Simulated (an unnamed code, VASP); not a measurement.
# MnS (Browneite) in two plane-wave programs, part 2 of 2

Aim: how closely do two programs agree when they are given the same cell, functional and k mesh? The cell is taken from a series of VASP runs on this material, whose earlier steps may have relaxed, scaled or displaced it; both programs get it as it stands.

VASP 6.6.1 and the unnamed code.

So far: Set-up; VASP: single point, PBE, DFT+U.

## Step 3: unnamed code: single point, PBE, DFT+U

Level of this step: the unnamed code beside VASP: Kohn-Sham DFT, plane waves, PBE, DFT+U (unnamed code).

The unnamed code runs on its default PAW (the set named soft_2) files.

The same cell, functional, mesh and smearing now go to the unnamed code, which takes its cutoff from its data sets.

Contents of input.yaml:

```yaml
crystal:
  lattice:
    - [0.0, 2.8, 2.8]
    - [2.8, 0.0, 2.8]
    - [5.6, 5.6, 0.0]
  atoms:
    - { symbol: Mn, position: [0.0, 0.0, 0.0], spin: 4.5 }
    - { symbol: Mn, position: [0.0, 0.0, 0.5], spin: -4.5 }
    - { symbol: S, position: [0.25, 0.25, 0.125] }
    - { symbol: S, position: [0.25, 0.25, 0.625] }
hamiltonian:
  xc: pbe
  pseudopotentials: { kind: paw }
  hubbard: { sites: [{ species: Mn, l: d, u_eff: 4.0 }] }
magnetization:
  spin_polarized: true
kpoints:
  mp_grid: { grid: [10, 10, 5] }
scf:
  occupations: { method: fermi_dirac, width: 0.02 }
  n_extra_bands: 11
output:
  forces: true
  stress: true
  eigenvalues: true
```

Run with:

```console
dft run input.yaml --threads 2 --pin off --max-ram 4608MiB --backend cpu --events-out ev --progress --plain --runs-dir out
```

Numbers of over 12 decimals in the logs are rounded to 6 here.

What it wrote:

```text
Mn: projections on atomic orbitals take those of the free atom [Ne] 3s2 3p6 3d5 4s2, of charge +0.00 (hamiltonian.pseudopotentials.projection_atoms); the dataset's partial waves leave at most 9.0e-7 of an orbital's norm unspanned inside its sphere
S: projections on atomic orbitals take those of the free atom [Ne] 3s2 3p4, of charge +0.00 (hamiltonian.pseudopotentials.projection_atoms); the dataset's partial waves leave at most 1.6e-7 of an orbital's norm unspanned inside its sphere
scf.n_extra_bands = 11 over 21 filled bands (N_el = 42.0): the run solves 32 bands
Engine: dft, aarch64-unknown-linux-gnu
Pseudopotentials: kind: paw
Pseudopotential: Mn, paw, valence charge 15, recommended cutoff 420 eV (normal), Mn.paw
Pseudopotential: S, paw, valence charge 6, recommended cutoff 420 eV (normal), S.paw
Functional definition: PBE
  parameter kappa = 0.804
  parameter beta = 0.066725
  exchange = pbe_x(kappa = kappa, mu = beta*pi^2/3)
  correlation = pbe_c(beta = beta)
Crystal: 4 atoms, lattice volume = 87.808 Å³
Basis set: ecut = 420 eV, 1731 PW (Γ), exchange–correlation on 54×54×108 points (8 copies of the dense FFT grid, shifted against one another)
Bands: 32, of which v1, the nominal top of the filled ones, is band 21 counted from 1 (20 counted from 0)
Symmetry: 6 space group operations
Space group: R3m (ITA 160), of the structure as read, at distance tolerance 4.4e-5 Å
Magnetic group: BNS 160.68 (UNI 1298), of the structure as read, at distance tolerance 4.4e-5 Å
k-points: 58 of 500 (time reversal used)
Non-local potential: Mn, projectors of the file, l = 0: 3, l = 1: 2, l = 2: 3, l = 3: 1
Non-local potential: S, projectors of the file, l = 0: 2, l = 1: 2, l = 2: 2
PAW form: soft (Blöchl's): semilocal exchange-correlation on the pseudo side does not see the compensation charge
PAW one-centre angular grid: Mn, 590 points (default); XC on 64 Gauss nodes
PAW one-centre angular grid: S, 110 points (default); XC on 64 Gauss nodes
Initial density: superposition of atomic densities (chi_scale 0.1, normalization cell, long waves kept (reshape's long-wave potential 0.00 eV rms))
Starting moments: Σ|m| = 9 μB on 2 of 4 sites
Starting magnetic order: antiferromagnet; a translation exchanges its spin sublattices: spin-degenerate at every k-point
Initial wavefunctions: pseudopotential atomic-orbital guess
Functional: x = pbe(κ = 0.804, μ = 0.219515), c = pbe(β = 0.066725)
SCF iter   1: F=—  HF=-9602.711740 eV  |F-HF|=—  |Δ(HF+E_count)|=         —  Δρ=4.30e-2 (↑4.30e-2 ↓4.30e-2)  dr2=4.63e0  dr2_m=2.95e-1  M=0.000 μB ∫|m|=9.441 μB  β_m=1.00  ethr=3.10e-3  ⟨swp⟩=5.4  Hψ=7439  notcnv=0
preconditioner: auto → Resta (q_TF=auto, 2.413 Å⁻¹)  ε∞=5.3  [insulator: Δε(μ)=1.646 eV  Ē_g=9.781 eV  σ=0.020 eV  W_gap=1.00  n_scr=22 (ndim 8)  ℏωp=20.2 eV  f_vac=0.000  D(μ)=0.00/eV (n_scr^D=0)  ε∞_Penn≈5.3]
spin=Collinear: Resta preconditioning applied to the charge; magnetization (m = ρ↑ − ρ↓) channel mixes plain (no charge-response kernel on spin).
SCF iter   2: F=—  HF=-9602.320908 eV  |F-HF|=—  |Δ(HF+E_count)|=   3.91e-1  Δρ=1.65e-2 (↑1.65e-2 ↓1.65e-2)  dr2=9.31e-1  dr2_m=3.52e-2  M=0.000 μB ∫|m|=9.584 μB  β_m=1.00  ethr=3.10e-3  ⟨swp⟩=3.0  Hψ=4037  notcnv=0  defer=286
SCF iter   3: F=—  HF=-9602.314697 eV  |F-HF|=—  |Δ(HF+E_count)|=   6.21e-3  Δρ=7.46e-3 (↑7.46e-3 ↓7.46e-3)  dr2=2.31e-1  dr2_m=4.21e-3  M=0.000 μB ∫|m|=9.648 μB  β_m=1.00  ethr=2.22e-3  ⟨swp⟩=2.8  Hψ=2814  notcnv=0  defer=283
SCF iter   4: F=—  HF=-9602.382606 eV  |F-HF|=—  |Δ(HF+E_count)|=   6.79e-2  Δρ=3.12e-3 (↑3.12e-3 ↓3.12e-3)  dr2=1.95e-2  dr2_m=1.27e-3  M=0.000 μB ∫|m|=9.688 μB  β_m=1.00  ethr=5.50e-4  ⟨swp⟩=2.3  Hψ=3219  notcnv=0  defer=252
SCF iter   5: F=—  HF=-9602.438885 eV  |F-HF|=—  |Δ(HF+E_count)|=   5.63e-2  Δρ=1.41e-3 (↑1.41e-3 ↓1.41e-3)  dr2=4.41e-3  dr2_m=1.72e-4  M=0.000 μB ∫|m|=9.699 μB  β_m=1.00  ethr=4.64e-5  ⟨swp⟩=2.1  Hψ=2642  notcnv=0  defer=252
SCF iter   6: F=—  HF=-9602.460511 eV  |F-HF|=—  |Δ(HF+E_count)|=   2.16e-2  Δρ=6.43e-4 (↑6.43e-4 ↓6.43e-4)  dr2=6.06e-4  dr2_m=2.70e-5  M=0.000 μB ∫|m|=9.703 μB  β_m=1.00  ethr=1.05e-5  ⟨swp⟩=2.0  Hψ=2662  notcnv=0  defer=252
SCF iter   7: F=—  HF=-9602.471189 eV  |F-HF|=—  |Δ(HF+E_count)|=   1.07e-2  Δρ=2.69e-4 (↑2.69e-4 ↓2.69e-4)  dr2=1.66e-4  dr2_m=1.57e-5  M=0.000 μB ∫|m|=9.705 μB  β_m=0.30  ethr=1.44e-6  ⟨swp⟩=2.0  Hψ=3208  notcnv=0  defer=252
Mixer restart at iter 7: flushing history
spin-set hold released at iteration 7 (site moments contracting): the magnetisation degrees of freedom join the quasi-Newton model from the next iteration; the mixer history was flushed
SCF iter   8: F=—  HF=-9602.476094 eV  |F-HF|=—  |Δ(HF+E_count)|=   4.90e-3  Δρ=1.68e-4 (↑1.68e-4 ↓1.68e-4)  dr2=6.42e-5  dr2_m=2.65e-6  M=0.000 μB ∫|m|=9.704 μB  β_m=0.64  ethr=3.96e-7  ⟨swp⟩=2.0  Hψ=3121  notcnv=0  defer=252
SCF iter   9: F=—  HF=-9602.481053 eV  |F-HF|=—  |Δ(HF+E_count)|=   4.96e-3  Δρ=2.50e-4 (↑2.50e-4 ↓2.50e-4)  dr2=9.72e-5  dr2_m=1.41e-5  M=0.000 μB ∫|m|=9.705 μB  β_m=0.55  ethr=1.53e-7  ⟨swp⟩=2.0  Hψ=3310  notcnv=0  defer=252
SCF iter  10: F=—  HF=-9602.481020 eV  |F-HF|=—  |Δ(HF+E_count)|=   3.27e-5  Δρ=3.53e-5 (↑3.53e-5 ↓3.53e-5)  dr2=2.79e-6  dr2_m=5.53e-7  M=0.000 μB ∫|m|=9.704 μB  β_m=0.77  ethr=1.53e-7  ⟨swp⟩=2.0  Hψ=3144  notcnv=0  defer=252
SCF iter  11: F=—  HF=-9602.481026 eV  |F-HF|=—  |Δ(HF+E_count)|=   6.06e-6  Δρ=1.76e-5 (↑1.76e-5 ↓1.76e-5)  dr2=9.51e-7  dr2_m=6.70e-8  M=0.000 μB ∫|m|=9.704 μB  β_m=0.89  ethr=6.63e-9  ⟨swp⟩=2.0  Hψ=2269  notcnv=0  defer=252
SCF iter  12: F=-9602.481029 eV  HF=-9602.481029 eV  |F-HF|=1.70e-7  |Δ(HF+E_count)|=   2.40e-6  Δρ=3.96e-6 (↑3.96e-6 ↓3.96e-6)  dr2=8.18e-8  dr2_m=5.77e-10  M=0.000 μB ∫|m|=9.704 μB  ethr=2.38e-10  ⟨swp⟩=8.4  Hψ=9255  notcnv=0
SCF 1 converged in 12 iterations: F = -9602.481029 eV  dr2 = 8.18e-8
  greatest PAW one-centre occupation: 1.003 electrons in one spin orbital (limit 2), on the Mn atom at site 1 (counted from 0), in its partial waves of l = 1
SCF converged after 12 iterations
Magnetization: 0.0000 μB (21.0000 up, 21.0000 down)
Absolute magnetization: 9.7048 μB (∫|ρ↑−ρ↓|, with the PAW one-centre terms)
Spin contamination: 4.9542 ħ² per cell (⟨S²⟩ above its minimum at these occupations)
Per-site moments (μB) at R_I (Å): [(4.295491, 1.000259), (-4.295491, 1.000259), (0.022536, 1.000259), (-0.022536, 1.000259)]
Free energy (F): -9602.481029 eV
Harris-Foulkes:  -9602.481029 eV  (|F-HF|=1.70e-7)
Internal energy: -9602.481029 eV  (E = F + TS)
E sigma→0 (E₀):  -9602.481029 eV
Fermi energy:    7.744953 eV
--- Per-component energies (eV) ---
  E_band       = -737.464112
  E_kinetic    = 809.511175
  E_local      = -5586.796279  (includes V_loc(G=0)·N_el)
  E_nonlocal   = 560.338353
  E_hartree    = 2290.002609
  E_xc         = -416.207650
  E_vxc        = -458.487307  (∫ρ·V_xc dr)
  E_hubbard    = 1.268841  (on-site DFT+U / exact-exchange correction)
  E_vhub       = -18.532985  (the Hubbard potential's part of the band-sum identity)
  E_paw        = -3812.403733  (= ΣΔE_a)
  E_vpaw       = -623.497417  (= ΣTr[D̂ρ^β])
  E_aug_tail   = -0.000016  (compensation charges beyond the density's cutoff)
  E_ewald      = -3448.194329
  E_smearing   = -0.000000  (= −TS)
  E_closure    = 0.000000  (closes the sum)
  Σ components = -9602.481029   (vs F -9602.481029, Δ=0.00e0)
--- Forces (eV/Å), atoms counted from 1 ---
  atom   1  Mn    -0.06745550    -0.06745550     0.06745550
  atom   2  Mn    -0.06745550    -0.06745550     0.06745550
  atom   3  S      0.06745744     0.06745744    -0.06745744
  atom   4  S      0.06745744     0.06745744    -0.06745744
  max |Σ_I F_I| component: 3.89e-6 eV/Å
--- Stress (GPa, compression-positive) ---
        3.653821      -0.639136       0.639136
       -0.639136       3.653821       0.639136
        0.639136       0.639136       3.653821
  P = ⅓ Tr σ = 3.6538 GPa (36.538 kbar)
--- Band table (eV; the first three rows and the last of 116) ---
  k-point 0 ↑: bands = [... 17 lower, 4.6741, 5.8750, 6.5869, 6.5869, 8.8601, 10.0589, 10.0589, 10.5140, ... 7 higher]
  k-point 1 ↑: bands = [... 17 lower, 4.6654, 5.5897, 6.5844, 6.5844, 9.2212, 10.0718, 10.0718, 10.5138, ... 7 higher]
  k-point 2 ↑: bands = [... 17 lower, 4.6512, 5.1228, 6.5806, 6.5806, 9.8846, 10.0915, 10.0915, 10.4607, ... 7 higher]
  k-point 57 ↓: bands = [... 17 lower, 3.7507, 4.1988, 4.5158, 5.1762, 9.2731, 9.7931, 10.0712, 10.2581, ... 7 higher]
Occupation matrices written to <dir>
```

Wall time 10 s (2 threads of Arm Neoverse V2, shared host); peak memory 0.54 GiB; 20 s of CPU time.

The run ends at a pressure of 3.65 GPa, with forces up to 0.12 eV/Å.

## Step 4: Side by side

Known differences besides the potentials themselves: U acts on the PAW sphere in VASP and on atomic orbitals in the unnamed code, so only states and trends compare; the data sets hold 42 valence electrons in the unnamed code (default PAW (the set named soft_2) files) and 38 in VASP; the cutoff is 420 eV in the unnamed code and 350 eV in VASP; site moments are counted in spheres of each program's own size. Total energies have different zeros and are not compared.

Both answers:

```tsv
quantity	unnamed code	VASP	difference
pressure (GPa)	3.65	3.44	+0.21
gap on the k mesh (eV)	2.273	2.274	-0.001
moment on Mn1 (μB)	4.29	4.50	-0.21
moment on Mn2 (μB)	-4.29	-4.50	+0.21
```

Forces (eV/Å; atoms numbered as in POSCAR):

```tsv
atom	unnamed code x, y, z	VASP x, y, z
Mn1	-0.067, -0.067, 0.067	-0.069, -0.069, 0.069
Mn2	-0.067, -0.067, 0.067	-0.069, -0.069, 0.069
S3	0.067, 0.067, -0.067	0.069, 0.069, -0.069
S4	0.067, 0.067, -0.067	0.069, 0.069, -0.069
```

The forces differ by 1.8 meV/Å r.m.s., which is 2.6 % of the r.m.s. force of 0.07 eV/Å (both taken over all components). A gap on the mesh is an upper bound, since the band edges may lie between its points.

## Step 5: Summary of results

```json
{
 "r.m.s. force difference (single point, PBE, DFT+U)": "1.8 meV/Å"
}
```

The r.m.s. force difference is 1.8 meV/Å (single point, PBE, DFT+U). How closely two codes agree says nothing of how well the functional describes the real material.

[Lines on the potential files, build, host, timing and source positions are cut from VASP's logs without a mark.]

[Logs are printed without paths, hosts, clocks, repeated set-up lines and the standing remarks that a program may print on its own settings, such as how far it seeks lower states.]

[Hosts, paths, dates, database ids (printed as entryN), source tags and the programs' standing remarks are cut or masked in the printed files.]
